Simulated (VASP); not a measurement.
# Mg: structure and properties in VASP, part 2 of 2

What structure does Mg take at this level, and what are its properties? The start is a computed cell from the Materials Project.

VASP 6.6.1; vdW-DF-cx; plane waves and PAW (Mg).

Still holding for the runs below: The k-mesh is coarse for a metal.

So far. Step 9 (Volume scan with vdW-DF-cx, volume scale 0.96): The run ends at a pressure of 1.62 GPa.

## 10. Volume scan with vdW-DF-cx, volume scale 0.98

Contents of INCAR:

```
SYSTEM = Mg
PREC = Accurate
ENCUT = 400
EDIFF = 1E-06
NELM = 100
ISMEAR = -1
SIGMA = 0.05
LREAL = .FALSE.
ALGO = Normal
GGA = CX
AGGAC = 0
LUSE_VDW = .TRUE.
LASPH = .TRUE.
NBANDS = 10
LORBIT = 11
LWAVE = .FALSE.
LCHARG = .FALSE.
KPAR = 2
ISIF = 2
```

Contents of POSCAR:

```
Mg
1.0
    3.1232641047      0.0000000000      0.0000000000
   -1.5616320523      2.7048260574      0.0000000000
    0.0000000000      0.0000000000     10.6832375764
Mg
4
Direct
    0.6666666667      0.3333333333      0.7500000000
    0.0000000000      0.0000000000      0.5000000000
    0.3333333333      0.6666666667      0.2500000000
    0.0000000000      0.0000000000      0.0000000000
```

Contents of KPOINTS:

```
Automatic mesh
0
Gamma
7 7 2
0 0 0
```

PAW data sets: Mg (PBE family, release 64).

Run with:

```
$ mpirun -np 2 vasp_std
```

The job ended after 30 s (2 MPI ranks of Intel Xeon Platinum 8488C (Sapphire Rapids), shared host; peak memory 0.68 GiB; 58 s of CPU time).

The pressure falls from 1.62 to 0.78 GPa.

The run ends at a pressure of 0.78 GPa.

## 11. Volume scan with vdW-DF-cx, volume scale 1

INCAR is that of step 10.

Contents of POSCAR:

```
Mg
1.0
    3.1443678807      0.0000000000      0.0000000000
   -1.5721839403      2.7231024635      0.0000000000
    0.0000000000      0.0000000000     10.7554238038
Mg
4
Direct
    0.6666666667      0.3333333333      0.7500000000
    0.0000000000      0.0000000000      0.5000000000
    0.3333333333      0.6666666667      0.2500000000
    0.0000000000      0.0000000000      0.0000000000
```

KPOINTS is that of step 10.

Run with:

```
$ mpirun -np 2 vasp_std
```

Elapsed: 35 s, on 2 MPI ranks; peak memory 0.81 GiB.

The pressure falls from 0.78 to 0.02 GPa.

The run ends at a pressure of 0.02 GPa.

## 12. Volume scan with vdW-DF-cx, volume scale 1.02

INCAR is that of step 11.

Contents of POSCAR:

```
Mg
1.0
    3.1651921159      0.0000000000      0.0000000000
   -1.5825960579      2.7411367802      0.0000000000
    0.0000000000      0.0000000000     10.8266538518
Mg
4
Direct
    0.6666666667      0.3333333333      0.7500000000
    0.0000000000      0.0000000000      0.5000000000
    0.3333333333      0.6666666667      0.2500000000
    0.0000000000      0.0000000000      0.0000000000
```

KPOINTS is that of step 11.

Run with:

```
$ mpirun -np 2 vasp_std
```

The job ended after 35 s (2 MPI ranks; peak memory 0.83 GiB; 69 s of CPU time).

The pressure falls from 0.02 to -0.66 GPa.

The run ends at a pressure of -0.66 GPa.

## 13. Volume scan with vdW-DF-cx, volume scale 1.04

INCAR is that of step 12.

Contents of POSCAR:

```
Mg
1.0
    3.1857458874      0.0000000000      0.0000000000
   -1.5928729437      2.7589368685      0.0000000000
    0.0000000000      0.0000000000     10.8969587689
Mg
4
Direct
    0.6666666667      0.3333333333      0.7500000000
    0.0000000000      0.0000000000      0.5000000000
    0.3333333333      0.6666666667      0.2500000000
    0.0000000000      0.0000000000      0.0000000000
```

KPOINTS is that of step 12.

Run with:

```
$ mpirun -np 2 vasp_std
```

The job ended after 36 s (2 MPI ranks; peak memory 0.83 GiB).

The pressure falls from -0.66 to -1.29 GPa.

The run ends at a pressure of -1.29 GPa.

## 14. Volume scan with vdW-DF-cx, volume scale 1.06

A prediction first. A parabola through the 6 pressures of evenly scaled cells so far, P = 0.02 -36.2 t +74 t² GPa with t = ln(V/V₁) and V₁ the volume at scale 1, gives -1.84 GPa at t = +0.0583.

INCAR is that of step 13.

Contents of POSCAR:

```
Mg
1.0
    3.2060378096      0.0000000000      0.0000000000
   -1.6030189047      2.7765101886      0.0000000000
    0.0000000000      0.0000000000     10.9663680209
Mg
4
Direct
    0.6666666667      0.3333333333      0.7500000000
    0.0000000000      0.0000000000      0.5000000000
    0.3333333333      0.6666666667      0.2500000000
    0.0000000000      0.0000000000      0.0000000000
```

KPOINTS is that of step 13.

Run with:

```
$ mpirun -np 2 vasp_std
```

Elapsed: 36 s, on 2 MPI ranks; peak memory 0.83 GiB.

The pressure falls from -1.29 to -1.85 GPa. The parabola predicted -1.84 GPa, +0.01 GPa off.

## 15. The series together

Times are for 2 MPI ranks of Intel Xeon Platinum 8488C (Sapphire Rapids), shared host. Results by setting:

```csv
no.,volume scale,energy above the lowest point (meV/atom),pressure (GPa),time,memory (GiB)
1,0.94,10.56,2.548,21 s,0.68
2,0.96,4.58,1.622,37 s,0.67
3,0.98,1.14,0.7831,30 s,0.68
4,1,0,0.02343,35 s,0.81
5,1.02,0.94,-0.6646,35 s,0.83
6,1.04,3.76,-1.287,36 s,0.83
7,1.06,8.29,-1.852,36 s,0.83
```

## 16. Fit for vdW-DF-cx

This step: Birch-Murnaghan fit, vdW-DF-cx; plane waves and PAW (VASP 6.6.1).

No new run; the numbers come from the runs before.

This step gave:

```yaml
pressure_derivative_of_the_bulk_modulus: 3.968
r_m_s_error_of_the_fit: 1.91e-7 eV/atom
minimum_inside_the_sampled_range: yes
bulk_modulus: 36.06 GPa
equilibrium_volume_of_the_fit: 23.04 Å³/atom
```

The energy above the fitted minimum by volume:

```
volume (Å³/atom)  energy above the fitted minimum (eV/atom)
           21.64                                     0.0106
           22.10                                    0.00458
           22.56                                    0.00114
           23.02                                     9.3e-7
           23.48                                     9.4e-4
           23.94                                    0.00376
           24.40                                    0.00829
```

The fitted volume lies +0.06 % from the relaxed one.

## 17. What came out

```json
{
  "relaxed volume": "23.02 Å³/atom",
  "relaxed conventional cell a, b, c": "3.144, 3.144, 10.755 Å; angles 90.0, 90.0, 120.0°",
  "space group after relaxing, within 0.02 Å": "P6_3/mmc (No. 194)",
  "band gap": "none, a metal",
  "DOS at the Fermi level": "1.63 states/eV/cell",
  "highest zone-centre mode": "228 cm⁻¹",
  "bulk modulus from the fit": "36.1 GPa",
  "volume from the fit": "23.0 Å³/atom"
}
```

What this shows: With vdW-DF-cx, Mg relaxes to 23.02 Å³/atom in space group P6_3/mmc (held by the symmetry of the run), comes out as a metal and has a bulk modulus of 36.1 GPa at fixed shape and positions, an upper bound. Bands along the symmetry lines (vdW-DF-cx): Of the bands kept, 4 cross the Fermi level on this path. Zone-centre phonons (vdW-DF-cx): The highest mode in this list at Γ lies at 227.7 cm⁻¹. The k-sampling is coarse for a metal, so the Fermi level, pressures and the shape of the cell carry errors. Modes at Γ alone can't show that the crystal is stable at other wave vectors. No search among competing phases was made. All values are for a static lattice at zero temperature.

[Lines on the potential files, build, host, timing and source positions are cut from VASP's logs without a mark.]

[Logs are printed without paths, hosts, clocks, repeated set-up lines and the standing remarks that a program may print on its own settings, such as how far it seeks lower states.]

[Hosts, paths, dates, database ids (printed as entryN), source tags and the programs' standing remarks are cut or masked in the printed files.]

[A measured line is paired with the nearest computed mode of its activity, which favours agreement.]

[In band tables of VASP the shares of atoms and orbitals are scaled to a sum of 1 inside the atoms' spheres.]
